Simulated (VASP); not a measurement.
# A single sheet of MoS2: relaxation and electronic structure

How does a single sheet of MoS2 behave as a surface?

Method: r2SCAN, no spin polarisation; plane waves and PAW (S, Mo), in VASP 6.6.1.

### Step 1. The starting structure

The cell holds 3 atoms: 2 S and 1 Mo. Cell: a = 3.184 Å, b = 3.184 Å, c = 18.104 Å, α = 90.0°, β = 90.0°, γ = 120.0°. It derives from MoS2. 1 sheet cut from a layered arrangement of the crystal. Vacuum lies along c.

Coordinates:

```cif
data_structure
_symmetry_space_group_name_H-M 'P 1'
_symmetry_Int_Tables_number 1
_cell_length_a 3.1837
_cell_length_b 3.1837
_cell_length_c 18.1039
_cell_angle_alpha 90.000
_cell_angle_beta 90.000
_cell_angle_gamma 120.000
_cell_volume 158.92
loop_
_atom_site_label
_atom_site_type_symbol
_atom_site_fract_x
_atom_site_fract_y
_atom_site_fract_z
_atom_site_occupancy
S1 S 0.66667 0.33333 0.58572 1
S2 S 0.66667 0.33333 0.41428 1
Mo3 Mo 0.33333 0.66667 0.50000 1
```

### Step 2. Surface relaxation

All atoms relax at the fixed cell.

Input file INCAR:

```
SYSTEM = MoS2
PREC = Normal
ENCUT = 300
EDIFF = 1E-05
NELM = 120
ISMEAR = 0
SIGMA = 0.05
LREAL = .FALSE.
ALGO = Normal
METAGGA = R2SCAN
LASPH = .TRUE.
NBANDS = 15
LORBIT = 11
LWAVE = .FALSE.
LCHARG = .FALSE.
KPAR = 2
IBRION = 2
NSW = 40
ISIF = 2
EDIFFG = -0.03
POTIM = 0.4
MAXMIX = 40
IDIPOL = 3
LDIPOL = .TRUE.
DIPOL = 0.5 0.5 0.5
```

Input file POSCAR:

```
MoS2
1.0
    3.1837189490      0.0000000000      0.0000000000
   -1.5918594750      2.7571814880      0.0000000000
    0.0000000000      0.0000000000     18.1039034533
S Mo
2 1
Direct
    0.6666666670      0.3333333330      0.5857247020
    0.6666666670      0.3333333330      0.4142752980
    0.3333333330      0.6666666670      0.4999964480
```

Input file KPOINTS:

```
Automatic mesh
0
Gamma
9 9 1
0 0 0
```

The projector-augmented-wave data sets are S and Mo (PBE family, release 64).

On the command line:

```bash
$ mpirun -np 2 vasp_std
```

Log:

```text
[banner, memory and clock lines left out]
running    2 mpi-ranks, on    1 nodes
 distrk:  each k-point on    1 cores,    2 groups
 distr:  one band on    1 cores,    1 groups

 POSCAR found type information on POSCAR S Mo
 POSCAR found :  2 types and       3 ions
|                                                                             |
|               ----> ADVICE to this user running VASP <----                  |
|                                                                             |
|     You enforced a specific xc type in the INCAR file but a different       |
|     [... a line on the potential file left out ...]
|     I HOPE YOU KNOW WHAT YOU ARE DOING!                                     |
|                                                                             |

 LDA part: xc-table for (None), standard interpolation
 POSCAR, INCAR and KPOINTS ok, starting setup
 FFT: planning ... GRIDC
 FFT: planning ... GRID_SOFT
 FFT: planning ... GRID
 WAVECAR not read
 entering main loop
       N       E                     dE             d eps       ncg     rms          rms(c)
DAV:   1     0.695528734157E+02    0.69553E+02   -0.51658E+03   360   0.598E+02
DAV:   2    -0.397670301029E+02   -0.10932E+03   -0.10332E+03   503   0.163E+02
DAV:   3    -0.492599966292E+02   -0.94930E+01   -0.93695E+01   494   0.574E+01
DAV:   4    -0.494323937213E+02   -0.17240E+00   -0.17227E+00   423   0.891E+00
DAV:   5    -0.494376330031E+02   -0.52393E-02   -0.52388E-02   508   0.147E+00    0.270E+01
DAV:   6    -0.453292887783E+02    0.41083E+01   -0.67713E+00   451   0.195E+01    0.107E+01
DAV:   7    -0.451136768348E+02    0.21561E+00   -0.25194E+00   458   0.150E+01    0.799E+00
DAV:   8    -0.449276698523E+02    0.18601E+00   -0.33859E-01   451   0.524E+00    0.118E+00
DAV:   9    -0.449390638265E+02   -0.11394E-01   -0.43580E-02   479   0.152E+00    0.354E-01
DAV:  10    -0.449388918611E+02    0.17197E-03   -0.31372E-03   437   0.431E-01    0.682E-02
DAV:  11    -0.449395525979E+02   -0.66074E-03   -0.55143E-04   451   0.170E-01    0.723E-02
DAV:  12    -0.449399033862E+02   -0.35079E-03   -0.52595E-05   444   0.486E-02    0.605E-02
DAV:  13    -0.449406314883E+02   -0.72810E-03   -0.97364E-04   416   0.183E-01    0.433E-02
DAV:  14    -0.449407029035E+02   -0.71415E-04   -0.30691E-05   472   0.447E-02    0.268E-02
DAV:  15    -0.449409514588E+02   -0.24856E-03   -0.23910E-05   407   0.358E-02    0.144E-02
DAV:  16    -0.449410005922E+02   -0.49133E-04   -0.48111E-05   444   0.403E-02    0.888E-03
DAV:  17    -0.449410485626E+02   -0.47970E-04   -0.98977E-06   394   0.210E-02    0.535E-03
DAV:  18    -0.449410756372E+02   -0.27075E-04   -0.40679E-06   384   0.139E-02    0.697E-03
DAV:  19    -0.449411114104E+02   -0.35773E-04   -0.41019E-06   342   0.167E-02    0.368E-03
DAV:  20    -0.449411289081E+02   -0.17498E-04   -0.13804E-06   369   0.105E-02    0.283E-03
DAV:  21    -0.449411271570E+02    0.17510E-05   -0.51287E-07   327   0.669E-03
   1 F= -.44941127E+02 E0= -.44941127E+02  d E =-.449411E+02
 curvature:   0.00 expect dE= 0.000E+00 dE for cont linesearch  0.000E+00
 trial: gam= 0.00000 g(F)=  0.447E-03 g(S)=  0.000E+00 ort = 0.000E+00 (trialstep = 0.100E+01)
 search vector abs. value=  0.447E-03
 bond charge predicted
       N       E                     dE             d eps       ncg     rms          rms(c)
DAV:   1    -0.449413173464E+02   -0.18844E-03   -0.18460E-02   360   0.751E-01    0.121E-01
DAV:   2    -0.449413324885E+02   -0.15142E-04   -0.11705E-03   402   0.225E-01    0.137E-01
DAV:   3    -0.449413821081E+02   -0.49620E-04   -0.93860E-05   395   0.690E-02    0.596E-02
DAV:   4    -0.449413980011E+02   -0.15893E-04   -0.18864E-05   400   0.291E-02    0.229E-02
DAV:   5    -0.449414173620E+02   -0.19361E-04   -0.60671E-06   348   0.176E-02    0.183E-02
DAV:   6    -0.449414200492E+02   -0.26872E-05   -0.13454E-06   320   0.109E-02
   2 F= -.44941420E+02 E0= -.44941420E+02  d E =-.292892E-03
 trial-energy change:   -0.000293  1 .order   -0.000273   -0.000447   -0.000098
 step:   1.2794(harm=  1.2794)  dis= 0.00376  next Energy=   -44.941413 (dE=-0.286E-03)
 reached required accuracy - stopping structural energy minimisation
```

It took 55 s on 2 MPI ranks of AMD EPYC 7R43, shared host; peak memory 0.22 GiB.

The logs omit lines about the potential files and the build; timing stands in the text.

From OUTCAR (step 2):

```text
ion  position               nearest neighbor table
   1  0.667  0.333  0.586-   3 2.41   3 2.41   3 2.41
   2  0.667  0.333  0.414-   3 2.41   3 2.41   3 2.41
   3  0.333  0.667  0.500-   2 2.41   2 2.41   2 2.41   1 2.41   1 2.41   1 2.41

  LATTYP: Found a hexagonal cell.
 ALAT       =     3.1837189490
 C/A-ratio  =     5.6864012632

 Subroutine GETGRP returns: Found 12 space group operations
 (whereof  6 operations were pure point group operations)

The static configuration has the point symmetry C_3v.
 The point group associated with its full space group is D_3h.

 Found     12 irreducible k-points:

   k-points           NKPTS =     12   k-points in BZ     NKDIM =     12   number of bands    NBANDS=     15

   dimension x,y,z NGX =    14 NGY =   14 NGZ =   80
   dimension x,y,z NGXF=    28 NGYF=   28 NGZF=  160

   ENCUT  =  300.0 eV  22.05 Ry    4.70 a.u.   4.50  4.50 25.57*2*pi/ulx,y,z

   NELECT =      18.0000    total number of electrons

 k-points in reciprocal lattice and weights: Automatic mesh
   0.00000000  0.00000000  0.00000000       0.012
   0.11111111 -0.00000000  0.00000000       0.074
   0.22222222 -0.00000000  0.00000000       0.074
   0.33333333 -0.00000000  0.00000000       0.074
   0.44444444 -0.00000000  0.00000000       0.074
   0.11111111  0.11111111  0.00000000       0.074
   0.22222222  0.11111111  0.00000000       0.148
   0.33333333  0.11111111  0.00000000       0.148
   0.44444444  0.11111111  0.00000000       0.074
   0.22222222  0.22222222  0.00000000       0.074
   0.33333333  0.22222222  0.00000000       0.148
   0.33333333  0.33333333  0.00000000       0.025

 dipolmoment           0.000000      0.000000     -0.000879 electrons x Angstroem

 average (electrostatic) potential at core
       1 -96.5729       2 -96.5641       3 -50.2392

 E-fermi :  -2.1495

 k-point     1 :       0.0000    0.0000    0.0000
  band No.  band energies     occupation
    ...
      5      -5.1863      2.00000
      6      -4.2253      2.00000
      7      -4.0160      2.00000
      8      -4.0160      2.00000
      9      -2.3624      2.00000
     10       0.5687      0.00000
     11       0.5687      0.00000
     12       0.8055      0.00000
     13       0.8055      0.00000
     14       3.5865      0.00000
    ...

 k-point     2 :       0.1111   -0.0000    0.0000
  band No.  band energies     occupation
    ...
      5      -4.9908      2.00000
      6      -4.9905      2.00000
      7      -4.3020      2.00000
      8      -3.5542      2.00000
      9      -2.4788      2.00000
     10       0.3818      0.00000
     11       0.4017      0.00000
     12       0.6012      0.00000
     13       0.8762      0.00000
     14       3.8588      0.00000
    ...

 k-point     3 :       0.2222   -0.0000    0.0000
  band No.  band energies     occupation
    ...
      5      -5.9001      2.00000
      6      -4.8889      2.00000
      7      -4.4796      2.00000
      8      -3.6716      2.00000
      9      -2.9695      2.00000
     10      -0.0283      0.00000
     11       0.2014      0.00000
     12       0.6126      0.00000
     13       1.4695      0.00000
     14       4.5573      0.00000
    ...

  Total       -0.1131053     -0.1131053     -0.1085894      0.0000000      0.0000000     -0.0000000
  in kB       -1.1403053     -1.1403053     -1.0947773      0.0000000      0.0000000     -0.0000000
  external PRESSURE =      -1.1251293 kB  Pullay stress =       0.0000000 kB

  energy-cutoff  :      300.00
  volume of cell :      158.92
      direct lattice vectors                 reciprocal lattice vectors
     3.183718949  0.000000000  0.000000000     0.314098077  0.181344609  0.000000000
    -1.591859475  2.757181488  0.000000000     0.000000000  0.362689219  0.000000000
     0.000000000  0.000000000 18.103903453     0.000000000  0.000000000  0.055236706

 POSITION                                       TOTAL-FORCE (eV/Angst)
 -----------------------------------------------------------------------------------
      1.59186      0.91906     10.60684        -0.000000      0.000000      0.016627
      1.59186      0.91906      7.49706        -0.000000      0.000000     -0.016627
     -0.00000      1.83812      9.05189         0.000000     -0.000000      0.000000
 -----------------------------------------------------------------------------------
    total drift:                               -0.000016      0.000010     -0.117124

  FREE ENERGIE OF THE ION-ELECTRON SYSTEM (eV)
  ---------------------------------------------------
  free  energy   TOTEN  =       -44.9414200492 eV

  energy  without entropy=      -44.9414200492  energy(sigma->0) =      -44.94142005

 reached required accuracy - stopping structural energy minimisation

 vacuum level on the upper side and lower side of the slab         3.772         3.791

 total charge
# of ion       s       p       d       tot
------------------------------------------
    1        1.356   2.364   0.000   3.719
    2        1.356   2.364   0.000   3.719
    3        0.415   0.606   4.433   5.454
--------------------------------------------------
tot          3.126   5.333   4.433  12.892

[... 3 further parts left out ...]
```

This run has no spin polarisation, so a moment on Mo, if there is one, isn't seen. The gap is read on the k-mesh alone, so it is an upper bound where the band edges lie off the mesh. The PAW data sets were made with PBE, which is usual practice but a small mismatch for other functionals. The data set Mo keeps the semicore shell frozen, which is cheaper and a little less accurate. The run keeps the 12 symmetry operations of its start, so it cannot find a distortion of lower symmetry.

Hardly anything moved in the relaxation; the energy changed by under 0.2 meV an atom.

Numbers from this step:

```
electronic cycles                               : 27
electrons                                       : 18
free energy (TOTEN)                             : -44.94 eV
Fermi energy                                    : -2.150 eV
labelled metallic, from the levels on this mesh : no
dipole moment                                   : 0, 0, -8.79e-4 e·Å
gap on the k-mesh                               : 1.714 eV
least direct gap on the k-mesh                  : 1.766 eV
```

The run ended after 2 ionic steps, 0.000 eV below its first step, once the forces on the free atoms met EDIFFG = -0.03.

Only the dipole across the slab is computed (IDIPOL = 3); zeros along the plane are no results.

(Continued in part 2 of 3.)

[Lines on the potential files, build, host, timing and source positions are cut from VASP's logs without a mark.]

[Logs are printed without paths, hosts, clocks, repeated set-up lines and the standing remarks that a program may print on its own settings, such as how far it seeks lower states.]

[Hosts, paths, dates, database ids (printed as entryN), source tags and the programs' standing remarks are cut or masked in the printed files.]

[In band tables of VASP the shares of atoms and orbitals are scaled to a sum of 1 inside the atoms' spheres.]

[Runs that stopped without an error message from VASP are left out.]
